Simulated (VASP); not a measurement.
# MoOs (P-6m2) in VASP: further runs

Runs on MoOs. Level: PBEsol. Tasks: relaxation of cell and atoms.

Program: VASP 6.6.1. These are calculated values, not measurements. Logs are shortened: lines on timing, memory, paths and dates and some standing lists are left out, and cuts for length are marked.

### 1 Starting point

The structure is hexagonal, space group P-6m2 (No. 187). Conventional cell: a = 2.782 Å, b = 2.782 Å, c = 4.507 Å, α = 90.00°, β = 90.00°, γ = 120.00°. Mo (site symmetry -6m2) is surrounded by 6 Os at 2.77 Å and 6 Mo at 2.78 Å. Around Os (site symmetry -6m2) lie 6 Mo at 2.77 Å and 6 Os at 2.78 Å.

The cell comes from a database or a generator and needn't be the stable form of this composition.

### 2 Relaxation of cell and atoms, PBEsol, target pressure 2 GPa, at which the enthalpy is minimised

Contents of INCAR:

```
ALGO = Normal ; EDIFF = 1E-6
EDIFFG = -0.01 ; ENCUT = 600
GGA = PS ; IBRION = 2
ISIF = 3 ; ISMEAR = 1
LASPH = True ; LCHARG = False
LREAL = False ; LWAVE = False
NELM = 60 ; NSW = 100
PREC = Accurate ; PSTRESS = 20.0
SIGMA = 0.15
```

Contents of KPOINTS:

```
k-points
0
Gamma
  14 14 8
```

Contents of POSCAR:

```
MoOs
1.0
    2.7817560000      0.0000000000      0.0000000000
   -1.3908780000      2.4090710000      0.0000000000
    0.0000000000      0.0000000000      4.5070550000
Mo Os
1 1
Direct
    0.6666666667      0.3333333333      0.5000000000
    0.3333333333      0.6666666667      0.0000000000
```

Potentials or basis: VASP PAW PBE potentials, release 64 (Mo_sv, Os).

On the command line:

```sh
$ cat potpaw_PBE.64/Mo_sv/POTCAR potpaw_PBE.64/Os/POTCAR > POTCAR
$ mpirun -np 1 vasp_std > vasp.out
```

OUTCAR:

```text
EDIFF = 1E-6
   EDIFFG = -0.01
   ENCUT = 600
   GGA = PS
   IBRION = 2
   ISIF = 3
   ISMEAR = 1
   LASPH = True
   LREAL = False
   NELM = 60
   NSW = 100
   PREC = Accurate
   PSTRESS = 20.0

 ion  position               nearest neighbor table
   1  0.667  0.333  0.500-   2 2.77   2 2.77   2 2.77   2 2.77   2 2.77   2 2.77
   2  0.333  0.667  0.000-   1 2.77   1 2.77   1 2.77   1 2.77   1 2.77   1 2.77

  LATTYP: Found a hexagonal cell.
 ALAT       =     2.7817560000
 C/A-ratio  =     1.6202193866

  Lattice vectors:

 A1 = (   2.7817560000,   0.0000000000,   0.0000000000)
 A2 = (  -1.3908780000,   2.4090710000,   0.0000000000)
 A3 = (   0.0000000000,   0.0000000000,   4.5070550000)

Analysis of symmetry for initial positions (statically):
=====================================================================
 Subroutine PRICEL returns:
 Original cell was already a primitive cell.

 Routine SETGRP: Setting up the symmetry group for a
 hexagonal supercell.

 Subroutine GETGRP returns: Found 12 space group operations
 (whereof 12 operations were pure point group operations)
 out of a pool of 24 trial point group operations.

The static configuration has the point symmetry D_3h.

Analysis of symmetry for dynamics (positions and initial velocities):
=====================================================================
 Subroutine PRICEL returns:
 Original cell was already a primitive cell.

 Routine SETGRP: Setting up the symmetry group for a
 hexagonal supercell.

 Subroutine GETGRP returns: Found 12 space group operations
 (whereof 12 operations were pure point group operations)
 out of a pool of 24 trial point group operations.

The dynamic configuration has the point symmetry D_3h.

 Subroutine INISYM returns: Found 12 space group operations
 (whereof 12 operations are pure point group operations),
 and found     1 'primitive' translations

----------------------------------------------------------------------------------------

                                     Primitive cell

  volume of cell :      30.2038

  direct lattice vectors                    reciprocal lattice vectors
     2.781756000  0.000000000  0.000000000     0.359485160  0.207548885  0.000000000
    -1.390878000  2.409071000  0.000000000     0.000000000  0.415097770  0.000000000
     0.000000000  0.000000000  4.507055000     0.000000000  0.000000000  0.221874373

  length of vectors
     2.781756000  2.781755686  4.507055000     0.415097723  0.415097770  0.221874373

  position of ions in fractional coordinates (direct lattice)
     0.666666667  0.333333333  0.500000000
     0.333333333  0.666666667  0.000000000

  ion indices of the primitive-cell ions
   primitive index   ion index
                 1           1
                 2           2

----------------------------------------------------------------------------------------

 KPOINTS: k-points

Automatic generation of k-mesh.
 Grid dimensions read from file:
 generate k-points for:   14   14    8

 Generating k-lattice:

  Cartesian coordinates                     Fractional coordinates (reciprocal lattice)
     0.025677511  0.014824920  0.000000000     0.071428571 -0.000000000  0.000000000
     0.000000000  0.029649841  0.000000000     0.000000000  0.071428571  0.000000000
     0.000000000  0.000000000  0.027734297     0.000000000  0.000000000  0.125000000

  Length of vectors
     0.029649837  0.029649841  0.027734297

  Shift w.r.t. Gamma in fractional coordinates (k-lattice)
     0.000000000  0.000000000  0.000000000

 Subroutine IBZKPT returns following result:
 ===========================================

 Found    120 irreducible k-points:

 Following reciprocal coordinates:
            Coordinates               Weight
  0.000000  0.000000  0.000000      1.000000
  0.071429  0.000000  0.000000      6.000000
  0.142857 -0.000000  0.000000      6.000000
  0.214286  0.000000  0.000000      6.000000
  0.285714 -0.000000  0.000000      6.000000
  0.357143  0.000000  0.000000      6.000000
[... 16 lines left out ...]
  0.285714  0.285714  0.000000      6.000000
  0.357143  0.285714  0.000000      6.000000
 [... further k-points ...]
   k-points           NKPTS =    120   k-points in BZ     NKDIM =    120   number of bands    NBANDS=     15
   number of dos      NEDOS =    301   number of ions     NIONS =      2
   total plane-waves  NPLWV =  20736
   dimension x,y,z NGX =    24 NGY =   24 NGZ =   36
   dimension x,y,z NGXF=    48 NGYF=   48 NGZF=   72
   ions per type =               1   1
   NGX,Y,Z   is equivalent  to a cutoff of  14.34, 14.34, 13.28 a.u.
   NGXF,Y,Z  is equivalent  to a cutoff of  28.69, 28.69, 26.56 a.u.
 SYSTEM =  unknown system
   PREC   = accura    normal or accurate (medium, high low for compatibility)
   ISTART =      0    job   : 0-new  1-cont  2-samecut
   ICHARG =      2    charge: 1-file 2-atom 10-const
   ISPIN  =      1    spin polarized calculation?
   LNONCOLLINEAR =      F non collinear calculations
   LSORBIT =      F    spin-orbit coupling
   LASPH  =      T    aspherical Exc in radial PAW
   ENCUT  =  600.0 eV  44.10 Ry    6.64 a.u.   5.56  5.56  9.00*2*pi/ulx,y,z
   NELM   =     60;   NELMIN=  2; NELMDL= -5     # of ELM steps
   EDIFF  = 0.1E-05   stopping-criterion for ELM
   LREAL  =      F    real-space projection
   EDIFFG = -.1E-01   stopping-criterion for IOM
   NSW    =    100    number of steps for IOM
   IBRION =      2    ionic relax: 0-MD 1-quasi-New 2-CG
   NFREE  =      1    steps in history (QN), initial steepest desc. (CG)
   ISIF   =      3    stress and relaxation
   ISYM   =      2    0-nonsym 1-usesym 2-fastsym
   POTIM  = 0.5000    time-step for ionic-motion
   TEBEG  =    0.0;   TEEND  =   0.0 temperature during run
   PSTRESS=   20.0 pullay stress
   NELECT =      22.0000    total number of electrons
   NUPDOWN=      -1.0000    fix difference up-down
   EMIN   =  10.00;   EMAX   =-10.00  energy-range for DOS
   EFERMI =   0.00;   METHOD = LEGACY
   ISMEAR =     1;   SIGMA  =   0.15  broadening in eV -4-tet -1-fermi 0-gaus
   EFERMI_NEDOS =   21; number of points for ismear=-14 and -15
   IALGO  =     38    algorithm
   IMIX   =      4    mixing-type and parameters
     AMIX     =   0.40;   BMIX     =  1.00
     AMIX_MAG =   1.60;   BMIX_MAG =  1.00
  volume/ion in A,a.u.               =      15.10       101.91
  Fermi-wavevector in a.u.,A,eV,Ry     =   1.472974  2.783518 29.519933  2.169654
  Thomas-Fermi vector in A             =   2.587924
   LORBIT       =      0    0 simple, 1 ext, 2 COOP (PROOUT), +10 PAW based schemes
   GGA     = PS    functional components
   LHFCALC =     F    Hartree Fock is set to
   AEXX    =    0.0000 exact exchange contribution
   IVDW    =     0    specifies the selected vdW correction
   LEPSILON=     F    determine dielectric tensor
   LRPA    =     F    only Hartree local field effects (RPA)
 conjugate gradient relaxation of ions
 non-spin polarized calculation
 Methfessel and Paxton  Order N= 1 SIGMA  =   0.15
  energy-cutoff  :      600.00
  volume of cell :       30.20
 maximum number of plane-waves:      1038
 NGX is ok and might be reduce to    24
   NGX = 11   NGY = 11   NGZ = 19

--------------------------------------- Ionic step        1  -------------------------------------------

 number of electron      22.0000001 magnetization

 Free energy of the ion-electron system (eV)
  ---------------------------------------------------
  ext. energy  EPLUGINS =         0.00000000
  ---------------------------------------------------
  free energy    TOTEN  =       -23.84061337 eV

  energy without entropy =      -23.84039605  energy(sigma->0) =      -23.84054093

------------------------ aborting loop because EDIFF is reached ----------------------------------------

  FORCE on cell =-STRESS in cart. coord.  units (eV):
  Direction    XX          YY          ZZ          XY          YZ          ZX
  --------------------------------------------------------------------------------------
  -------------------------------------------------------------------------------------
  Total       -1.9332176     -1.9332171     -2.3383295      0.0000000      0.0000000      0.0000000
  in kB     -102.5486251   -102.5485941   -124.0380144      0.0000000      0.0000000      0.0000000
  external PRESSURE =    -129.7117446 kB  Pullay stress =      20.0000000 kB
[... 93 lines left out ...]
  FREE ENERGIE OF THE ION-ELECTRON SYSTEM (eV)
  ---------------------------------------------------
  free  energy   TOTEN  =       -23.8764324817 eV

  energy  without entropy=      -23.8761349139  energy(sigma->0) =      -23.87633329

  enthalpy is  TOTEN    =       -23.5131449272 eV   P V=        0.3632875546

[... ionic steps 4 to 10 ...]

--------------------------------------- Ionic step       11  -------------------------------------------

 number of electron      21.9999999 magnetization

------------------------ aborting loop because EDIFF is reached ----------------------------------------

  FORCE on cell =-STRESS in cart. coord.  units (eV):
  Direction    XX          YY          ZZ          XY          YZ          ZX
  --------------------------------------------------------------------------------------
  -------------------------------------------------------------------------------------
  Total        0.3969314      0.3969313      0.3776355     -0.0000000      0.0000000     -0.0000000
  in kB       21.9149472     21.9149407     20.8496055     -0.0000000      0.0000000     -0.0000000
  external PRESSURE =       1.5598311 kB  Pullay stress =      20.0000000 kB
[... 61 lines left out ...]
  enthalpy is  TOTEN    =       -23.5133824408 eV   P V=        0.3628062566

--------------------------------------- Ionic step       13  -------------------------------------------

 number of electron      21.9999999 magnetization

 Free energy of the ion-electron system (eV)
  ---------------------------------------------------
  ext. energy  EPLUGINS =         0.00000000
  ---------------------------------------------------
  free energy    TOTEN  =       -23.87580268 eV

  energy without entropy =      -23.87545530  energy(sigma->0) =      -23.87568689

 E-fermi :  10.7474     XC(G=0): -13.9379

 val. band max:       10.7444707872   @ k =   0.3571   0.2857   0.2500
 cond. band min:      10.7541650533   @ k =   0.5000  -0.0000   0.3750
 fundamental gap:      0.0096942661
 Fermi energy:        10.7474186245

 k-point     1 :       0.0000    0.0000    0.0000
  band No.  band energies     occupation
      1     -49.8260      2.00000
      2     -24.0252      2.00000
      3     -23.2127      2.00000
      4     -23.2127      2.00000
      5       1.7242      2.00000
      6       4.8874      2.00000
      7       8.6232      2.00000
      8       8.6232      2.00000
      9       9.2062      2.00000
     10      10.4096      2.00652
     11      10.4096      2.00652
     12      10.5947      2.05386
     13      10.5947      2.05386
     14      11.9138     -0.00000
     15      13.9836      0.00000
[... 397 lines left out ...]
 k-point    24 :       0.3571    0.2857    0.0000
  band No.  band energies     occupation
      1     -49.5870      2.00000
      2     -24.2299      2.00000
      3     -24.0298      2.00000
      4     -23.8217      2.00000
      5       5.6211      2.00000
      6       6.5473      2.00000
      7       7.0828      2.00000
      8       7.5549      2.00000
      9       8.2489      2.00000
     10       9.2001      2.00000
     11      10.8016      0.43025
     12      13.2784     -0.00000
     13      13.8051      0.00000
     14      13.9673      0.00000
     15      16.9191      0.00000

 [... further k-points ...]
[... 5 lines left out ...]
  --------------------------------------------------------------------------------------
  -------------------------------------------------------------------------------------
  Total        0.3642893      0.3642892      0.3572047      0.0000000      0.0000000      0.0000000
  in kB       20.1055082     20.1055022     19.7145035      0.0000000      0.0000000      0.0000000
  external PRESSURE =      -0.0248287 kB  Pullay stress =      20.0000000 kB
[... 17 lines left out ...]
  FREE ENERGIE OF THE ION-ELECTRON SYSTEM (eV)
  ---------------------------------------------------
  free  energy   TOTEN  =       -23.8758026789 eV

  energy  without entropy=      -23.8754552985  energy(sigma->0) =      -23.87568689

  enthalpy is  TOTEN    =       -23.5134250834 eV   P V=        0.3623775955

 reached required accuracy - stopping structural energy minimisation
```

Wall time 2.3 min (1 thread of Intel Xeon 6975P-C (Granite Rapids), shared host); peak memory 0.23 GiB.

Results:

* Free energy: -23.8758 eV
* Relaxed volume: 14.51 Å³/atom
* Relaxed cell: a = 2.749 Å, b = 2.749 Å, c = 4.437 Å, α = 90.00°, β = 90.00°, γ = 120.00°
* Space group after relaxing (to 0.05 Å): P-6m2 (No. 187)
* Energy change on relaxing (the enthalpy is what falls): -17.6 meV/atom
* Ionic steps: 13
* Pressure after relaxing: 2.0 GPa
* Band gap on the k mesh: none (metal or under the smearing width)

Step by step:
```tsv
step	energy change (eV)	largest force (eV/Å)	pressure (GPa)	volume (Å³)
1	0.0000	0.0000	-10.97	30.20
2	0.7604	0.0000	72.24	25.17
3	-0.0358	0.0000	1.08	29.10
4	-0.0352	0.0000	1.88	29.04
5	-0.0350	0.0000	2.15	29.02
6	-0.0350	0.0000	2.13	29.02
7	-0.0351	0.0000	2.13	29.02
8	-0.0351	0.0000	2.15	29.02
9	-0.0350	0.0000	2.14	29.02
10	-0.0351	0.0000	2.15	29.02
11	-0.0351	0.0000	2.16	29.02
12	-0.0356	0.0000	1.64	29.06
13	-0.0352	0.0000	2.00	29.03
```

Final structure:
```
Mo Os
1.0
     2.74851    0.00000    0.00000
    -1.37425    2.38028    0.00000
     0.00000    0.00000    4.43728
Mo Os
1 1
Direct
  0.66667 0.33333 0.50000
  0.33333 0.66667 0.00000
```

Caveat: the cell is relaxed towards a set pressure, so the enthalpy falls and the energy may rise; the PAW data sets were made with another functional, which shifts forces and pressure a little. Spin-orbit coupling is left out, which matters for the levels of Os.

### 3 Relaxation of cell and atoms, PBEsol, target pressure 5 GPa, at which the enthalpy is minimised

Contents of INCAR:

```
PREC     = Accurate       # precision mode
ENCUT    = 600            # plane-wave cutoff, eV
EDIFF    = 1E-6           # SCF threshold, eV
ISMEAR   = 1              # smearing method
SIGMA    = 0.15           # smearing width, eV
LREAL    = False          # projectors in reciprocal space
LASPH    = True           # aspherical terms in the spheres
NELM     = 60             # most SCF steps
ALGO     = Normal         # electronic algorithm
ISIF     = 3              # what is computed and relaxed
LWAVE    = False          # write WAVECAR
LCHARG   = False          # write CHGCAR
GGA      = PS             # functional
IBRION   = 2              # ionic algorithm
NSW      = 100            # ionic steps
EDIFFG   = -0.01          # ionic threshold
PSTRESS  = 50.0
```

Contents of KPOINTS:

```
Automatic mesh
0
Gamma
  14 14 8
```

POSCAR is that of step 2.

Potentials or basis: VASP PAW PBE potentials, release 64 (Mo_sv, Os).

On the command line:

```sh
$ cat potpaw_PBE.64/Mo_sv/POTCAR potpaw_PBE.64/Os/POTCAR > POTCAR
$ mpirun -np 1 vasp_std > vasp.out
```

Wall time 96 s (1 thread of Intel Xeon 6975P-C (Granite Rapids), shared host); peak memory 0.22 GiB.

The run converged. Its results:

- Free energy: -23.8705 eV
- Relaxed volume: 14.39 Å³/atom
- Relaxed cell: a = 2.741 Å, b = 2.741 Å, c = 4.426 Å, α = 90.00°, β = 90.00°, γ = 120.00°
- Space group after relaxing (to 0.05 Å): P-6m2 (No. 187)
- Energy change on relaxing (the enthalpy is what falls): -15.0 meV/atom
- Ionic steps: 7
- Pressure after relaxing: 5.0 GPa
- Band gap on the k mesh: none (metal or under the smearing width)

The path:
| step | energy change (eV) | largest force (eV/Å) | pressure (GPa) | volume (Å³) |
| --- | --- | --- | --- | --- |
| 1 | 0.0000 | 0.0000 | -10.97 | 30.20 |
| 2 | 1.3464 | 0.0000 | 102.82 | 24.09 |
| 3 | -0.0329 | 0.0000 | 3.56 | 28.90 |
| 4 | -0.0306 | 0.0000 | 4.71 | 28.81 |
| 5 | -0.0298 | 0.0000 | 5.04 | 28.79 |
| 6 | -0.0300 | 0.0000 | 5.03 | 28.79 |
| 7 | -0.0299 | 0.0000 | 5.03 | 28.79 |

Final structure:
```
Mo Os
1.0
     2.74073    0.00000    0.00000
    -1.37036    2.37354    0.00000
     0.00000    0.00000    4.42561
Mo Os
1 1
Direct
  0.66667 0.33333 0.50000
  0.33333 0.66667 0.00000
```

Levels at points of the mesh, in eV from the Fermi level:
| k point | band 9 | band 10 | band 11 | band 12 | band 13 | band 14 |
| --- | --- | --- | --- | --- | --- | --- |
| (0.00, 0.00, 0.00) | -1.57 | -0.35 | -0.35 | -0.16 | -0.16 | 1.19 |
| (0.50, 0.00, 0.00) | -1.34 | -1.25 | -0.56 | 2.83 | 4.08 | 4.78 |
| (0.00, 0.00, 0.50) | -2.39 | -1.78 | -1.34 | -1.34 | 1.84 | 1.84 |
| (0.50, 0.00, 0.50) | -0.44 | 0.70 | 0.99 | 1.87 | 2.94 | 4.15 |

Caveat: the cell is relaxed towards a set pressure, so the enthalpy falls and the energy may rise; the PAW data sets were made with another functional, which shifts forces and pressure a little.
